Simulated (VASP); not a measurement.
# TaRu (P4/mmm) in VASP: single point with PBEsol

Aim: the single point of TaRu with PBEsol.

All numbers are computed with VASP 6.6.1; they aren't measurements. Logs are shortened: lines on timing, memory, paths and dates and some standing lists are left out, and cuts for length are marked.

### 1 The cell of the first run

It takes space group P4/mmm (No. 123, tetragonal). Conventional cell: a = 3.053 Å, b = 3.053 Å, c = 3.389 Å, α = 90.00°, β = 90.00°, γ = 90.00°. Within 3.6 Å of Ta (site symmetry 4/mmm) lie 8 Ru at 2.74 Å and 6 Ta at 3.05 to 3.39 Å. Within 3.6 Å of Ru (site symmetry 4/mmm) lie 8 Ta at 2.74 Å and 6 Ru at 3.05 to 3.39 Å.

### 2 Single point, PBEsol

The input, INCAR:

```
SYSTEM = TaRu
PREC     = Accurate       ! precision mode
ENCUT    = 500            ! plane-wave cutoff, eV
EDIFF    = 1E-6           ! SCF threshold, eV
ISMEAR   = 0              ! smearing method
SIGMA    = 0.1            ! smearing width, eV
LREAL    = .FALSE.        ! projectors in reciprocal space
LASPH    = .TRUE.         ! aspherical terms in the spheres
NELM     = 120            ! most SCF steps
ALGO     = Normal         ! electronic algorithm
ISIF     = 2              ! what is computed and relaxed
LWAVE    = .FALSE.        ! write WAVECAR
LCHARG   = .FALSE.        ! write CHGCAR
GGA      = PS             ! functional
NBANDS   = 20             ! bands
GGA_COMPAT= .FALSE.
```

The input, KPOINTS:

```
regular mesh
0
G
  6 6 6
  0 0 0
```

The input, POSCAR:

```
TaRu
1.0
    3.0530000000      0.0000000000      0.0000000000
    0.0000000000      3.0530000000      0.0000000000
    0.0000000000      0.0000000000      3.3890000000
Ta Ru
1 1
Direct
    0.5000000000      0.5000000000      0.5000000000
    0.0000000000      0.0000000000      0.0000000000
```

Potentials or basis: VASP PAW PBE potentials, release 64 (Ta_pv, Ru_pv).

Command:

```console
$ cat potpaw_PBE.64/Ta_pv/POTCAR potpaw_PBE.64/Ru_pv/POTCAR > POTCAR
$ mpirun -np 1 vasp_std > vasp.out
```

OUTCAR:

```text
SYSTEM = TaRu
   PREC = Accurate
   ENCUT = 500
   EDIFF = 1E-6
   ISMEAR = 0
   LREAL = .FALSE.
   LASPH = .TRUE.
   NELM = 120
   ISIF = 2
   GGA = PS

 ion  position               nearest neighbor table
   1  0.500  0.500  0.500-   2 2.74   2 2.74   2 2.74   2 2.74   2 2.74   2 2.74   2 2.74   2 2.74

   2  0.000  0.000  0.000-   1 2.74   1 2.74   1 2.74   1 2.74   1 2.74   1 2.74   1 2.74   1 2.74

  LATTYP: Found a simple tetragonal cell.
 ALAT       =     3.0530000000
 C/A-ratio  =     1.1100556829

  Lattice vectors:

 A1 = (   3.0530000000,   0.0000000000,   0.0000000000)
 A2 = (   0.0000000000,   3.0530000000,   0.0000000000)
 A3 = (   0.0000000000,   0.0000000000,   3.3890000000)

Analysis of symmetry for initial positions (statically):
=====================================================================
 Subroutine PRICEL returns:
 Original cell was already a primitive cell.

 Routine SETGRP: Setting up the symmetry group for a
 simple tetragonal supercell.

 Subroutine GETGRP returns: Found 16 space group operations
 (whereof 16 operations were pure point group operations)
 out of a pool of 16 trial point group operations.

The static configuration has the point symmetry D_4h.

Analysis of symmetry for dynamics (positions and initial velocities):
=====================================================================
 Subroutine PRICEL returns:
 Original cell was already a primitive cell.

 Routine SETGRP: Setting up the symmetry group for a
 simple tetragonal supercell.

 Subroutine GETGRP returns: Found 16 space group operations
 (whereof 16 operations were pure point group operations)
 out of a pool of 16 trial point group operations.

The dynamic configuration has the point symmetry D_4h.

 Subroutine INISYM returns: Found 16 space group operations
 (whereof 16 operations are pure point group operations),
 and found     1 'primitive' translations

----------------------------------------------------------------------------------------

                                     Primitive cell

  volume of cell :      31.5882

  direct lattice vectors                    reciprocal lattice vectors
     3.053000000  0.000000000  0.000000000     0.327546675  0.000000000  0.000000000
     0.000000000  3.053000000  0.000000000     0.000000000  0.327546675  0.000000000
     0.000000000  0.000000000  3.389000000     0.000000000  0.000000000  0.295072293

  length of vectors
     3.053000000  3.053000000  3.389000000     0.327546675  0.327546675  0.295072293

  position of ions in fractional coordinates (direct lattice)
     0.500000000  0.500000000  0.500000000
     0.000000000  0.000000000  0.000000000

  ion indices of the primitive-cell ions
   primitive index   ion index
                 1           1
                 2           2

----------------------------------------------------------------------------------------

 KPOINTS: regular mesh

Automatic generation of k-mesh.
 Grid dimensions read from file:
 generate k-points for:    6    6    6

 Generating k-lattice:

  Cartesian coordinates                     Fractional coordinates (reciprocal lattice)
     0.054591113  0.000000000  0.000000000     0.166666667  0.000000000  0.000000000
     0.000000000  0.054591113  0.000000000     0.000000000  0.166666667  0.000000000
     0.000000000  0.000000000  0.049178715     0.000000000  0.000000000  0.166666667

  Length of vectors
     0.054591113  0.054591113  0.049178715

  Shift w.r.t. Gamma in fractional coordinates (k-lattice)
     0.000000000  0.000000000  0.000000000

 Subroutine IBZKPT returns following result:
 ===========================================

 Found     40 irreducible k-points:

 Following reciprocal coordinates:
            Coordinates               Weight
  0.000000  0.000000  0.000000      1.000000
  0.166667  0.000000  0.000000      4.000000
  0.333333  0.000000  0.000000      4.000000
  0.500000  0.000000  0.000000      2.000000
  0.166667  0.166667  0.000000      4.000000
  0.333333  0.166667  0.000000      8.000000
[... 16 lines left out ...]
  0.333333  0.000000  0.333333      8.000000
  0.500000  0.000000  0.333333      4.000000
 [... further k-points ...]
   k-points           NKPTS =     40   k-points in BZ     NKDIM =     40   number of bands    NBANDS=     20
   number of dos      NEDOS =    301   number of ions     NIONS =      2
   total plane-waves  NPLWV =  16128
   dimension x,y,z NGX =    24 NGY =   24 NGZ =   28
   dimension x,y,z NGXF=    48 NGYF=   48 NGZF=   56
   ions per type =               1   1
   NGX,Y,Z   is equivalent  to a cutoff of  13.07, 13.07, 13.74 a.u.
   NGXF,Y,Z  is equivalent  to a cutoff of  26.14, 26.14, 27.47 a.u.
 SYSTEM =  TaRu
   PREC   = accura    normal or accurate (medium, high low for compatibility)
   ISTART =      0    job   : 0-new  1-cont  2-samecut
   ICHARG =      2    charge: 1-file 2-atom 10-const
   ISPIN  =      1    spin polarized calculation?
   LNONCOLLINEAR =      F non collinear calculations
   LSORBIT =      F    spin-orbit coupling
   LASPH  =      T    aspherical Exc in radial PAW
   ENCUT  =  500.0 eV  36.75 Ry    6.06 a.u.   5.57  5.57  6.18*2*pi/ulx,y,z
   NELM   =    120;   NELMIN=  2; NELMDL= -5     # of ELM steps
   EDIFF  = 0.1E-05   stopping-criterion for ELM
   LREAL  =      F    real-space projection
   EDIFFG = 0.1E-04   stopping-criterion for IOM
   NSW    =      0    number of steps for IOM
   IBRION =     -1    ionic relax: 0-MD 1-quasi-New 2-CG
   NFREE  =      0    steps in history (QN), initial steepest desc. (CG)
   ISIF   =      2    stress and relaxation
   ISYM   =      2    0-nonsym 1-usesym 2-fastsym
   POTIM  = 0.5000    time-step for ionic-motion
   TEBEG  =    0.0;   TEEND  =   0.0 temperature during run
   PSTRESS=    0.0 pullay stress
   NELECT =      25.0000    total number of electrons
   NUPDOWN=      -1.0000    fix difference up-down
   EMIN   =  10.00;   EMAX   =-10.00  energy-range for DOS
   EFERMI =   0.00;   METHOD = LEGACY
   ISMEAR =     0;   SIGMA  =   0.10  broadening in eV -4-tet -1-fermi 0-gaus
   EFERMI_NEDOS =   21; number of points for ismear=-14 and -15
   IALGO  =     38    algorithm
   IMIX   =      4    mixing-type and parameters
     AMIX     =   0.40;   BMIX     =  1.00
     AMIX_MAG =   1.60;   BMIX_MAG =  1.00
  volume/ion in A,a.u.               =      15.79       106.58
  Fermi-wavevector in a.u.,A,eV,Ry     =   1.514304  2.861620 31.199751  2.293117
  Thomas-Fermi vector in A             =   2.623980
   LORBIT       =      0    0 simple, 1 ext, 2 COOP (PROOUT), +10 PAW based schemes
   GGA     = PS    functional components
   LHFCALC =     F    Hartree Fock is set to
   AEXX    =    0.0000 exact exchange contribution
   IVDW    =     0    specifies the selected vdW correction
   LEPSILON=     F    determine dielectric tensor
   LRPA    =     F    only Hartree local field effects (RPA)
 non-spin polarized calculation
 Gauss-broadening in eV      SIGMA  =   0.10
  energy-cutoff  :      500.00
  volume of cell :       31.59
 maximum number of plane-waves:       820
 NGX is ok and might be reduce to    24
   NGX = 11   NGY = 11   NGZ = 13

 number of electron      25.0000006 magnetization

 Free energy of the ion-electron system (eV)
  ---------------------------------------------------
  ext. energy  EPLUGINS =         0.00000000
  ---------------------------------------------------
  free energy    TOTEN  =       -23.29557181 eV

  energy without entropy =      -23.28607796  energy(sigma->0) =      -23.29082488

 E-fermi :   9.2540     XC(G=0): -13.4036

 val. band max:        9.2106319035   @ k =   0.1667   0.0000   0.3333
 cond. band min:       9.2772015484   @ k =   0.5000   0.1667   0.1667
 fundamental gap:      0.0665696449
 Fermi energy:         9.2539809201

 k-point     1 :       0.0000    0.0000    0.0000
  band No.  band energies     occupation
      1     -33.7651      2.00000
      2     -33.7172      2.00000
      3     -33.7172      2.00000
      4     -25.5678      2.00000
      5     -25.4481      2.00000
      6     -25.4481      2.00000
[... 12 lines left out ...]
     19      18.5419      0.00000
     20      18.5419      0.00000

 k-point     2 :       0.1667    0.0000    0.0000
  band No.  band energies     occupation
      1     -33.7577      2.00000
      2     -33.7554      2.00000
      3     -33.7117      2.00000
      4     -25.5697      2.00000
      5     -25.5669      2.00000
      6     -25.4437      2.00000
[... 12 lines left out ...]
     19      18.5060      0.00000
     20      19.6132      0.00000

 k-point     3 :       0.3333    0.0000    0.0000
  band No.  band energies     occupation
      1     -33.8312      2.00000
      2     -33.7429      2.00000
      3     -33.7008      2.00000
      4     -25.8061      2.00000
      5     -25.5651      2.00000
      6     -25.4348      2.00000
[... 12 lines left out ...]
     19      19.6132      0.00000
     20      22.3975      0.00000

 k-point     4 :       0.5000    0.0000    0.0000
  band No.  band energies     occupation
      1     -33.8687      2.00000
      2     -33.7354      2.00000
      3     -33.6953      2.00000
      4     -25.9209      2.00000
      5     -25.5643      2.00000
      6     -25.4304      2.00000
[... 12 lines left out ...]
     19      19.6127      0.00000
     20      22.4104      0.00000

 k-point     5 :       0.1667    0.1667    0.0000
  band No.  band energies     occupation
      1     -33.7558      2.00000
      2     -33.7511      2.00000
      3     -33.7473      2.00000
      4     -25.5753      2.00000
      5     -25.5631      2.00000
      6     -25.5446      2.00000
[... 12 lines left out ...]
     19      19.0608      0.00000
     20      19.6060      0.00000
[... 353 lines left out ...]
      6     -25.4567      2.00000
[... 12 lines left out ...]
     19      19.6129      0.00000
     20      22.4151      0.00000

 k-point    22 :       0.1667    0.0000    0.3333
  band No.  band energies     occupation
      1     -33.7926      2.00000
      2     -33.7517      2.00000
      3     -33.7043      2.00000
      4     -25.7008      2.00000
      5     -25.5599      2.00000
      6     -25.4472      2.00000
[... 12 lines left out ...]
     19      19.6116      0.00000
     20      21.0739      0.00000

 k-point    23 :       0.3333    0.0000    0.3333
  band No.  band energies     occupation
      1     -33.8407      2.00000
      2     -33.7906      2.00000
      3     -33.6958      2.00000
      4     -25.7689      2.00000
      5     -25.6561      2.00000
      6     -25.4283      2.00000
[... 12 lines left out ...]
     19      18.9827      0.00000
     20      19.6162      0.00000

 k-point    24 :       0.5000    0.0000    0.3333
  band No.  band energies     occupation
      1     -33.8830      2.00000
      2     -33.7913      2.00000
      3     -33.6916      2.00000
      4     -25.8658      2.00000
      5     -25.6386      2.00000
      6     -25.4188      2.00000
[... 12 lines left out ...]
     19      19.0792      0.00000
     20      19.6086      0.00000

 [... further k-points ...]

------------------------ aborting loop because EDIFF is reached ----------------------------------------

  FORCE on cell =-STRESS in cart. coord.  units (eV):
  Direction    XX          YY          ZZ          XY          YZ          ZX
  --------------------------------------------------------------------------------------
  -------------------------------------------------------------------------------------
  Total       -1.1474050     -1.1474050     -0.8817184      0.0000000      0.0000000      0.0000000
  in kB      -58.1972058    -58.1972058    -44.7213939      0.0000000      0.0000000      0.0000000
  external PRESSURE =     -53.7052685 kB  Pullay stress =       0.0000000 kB

 VOLUME and BASIS-vectors are now :
 -----------------------------------------------------------------------------
  energy-cutoff  :      500.00
  volume of cell :       31.59
      direct lattice vectors                 reciprocal lattice vectors
     3.053000000  0.000000000  0.000000000     0.327546675  0.000000000  0.000000000
     0.000000000  3.053000000  0.000000000     0.000000000  0.327546675  0.000000000
     0.000000000  0.000000000  3.389000000     0.000000000  0.000000000  0.295072293

 POSITION                                       TOTAL-FORCE (eV/Angst)
 -----------------------------------------------------------------------------------
      1.52650      1.52650      1.69450         0.000000      0.000000      0.000000
      0.00000      0.00000      0.00000         0.000000      0.000000      0.000000
 -----------------------------------------------------------------------------------
    total drift:                                0.000000      0.000000     -0.000000

  FREE ENERGIE OF THE ION-ELECTRON SYSTEM (eV)
  ---------------------------------------------------
  free  energy   TOTEN  =       -23.2955718082 eV

  energy  without entropy=      -23.2860779582  energy(sigma->0) =      -23.29082488
```

It took 15 s on 1 thread of Intel Xeon 8481C, shared host; peak memory 0.16 GiB.

Results:

| Quantity | Value |
| --- | --- |
| Free energy | -23.2956 eV |
| Pressure | -5.4 GPa |
| Band gap on the k mesh | zero (an odd number of electrons rules out a gap without spin polarisation) |

Caveat: the cell stands under tension; the PAW data sets were made with another functional, which shifts forces and pressure a little; spin-orbit coupling is left out, which moves the levels of the heavy elements.

The gap in the log of VASP goes by the Fermi energy; the results here count the filled bands.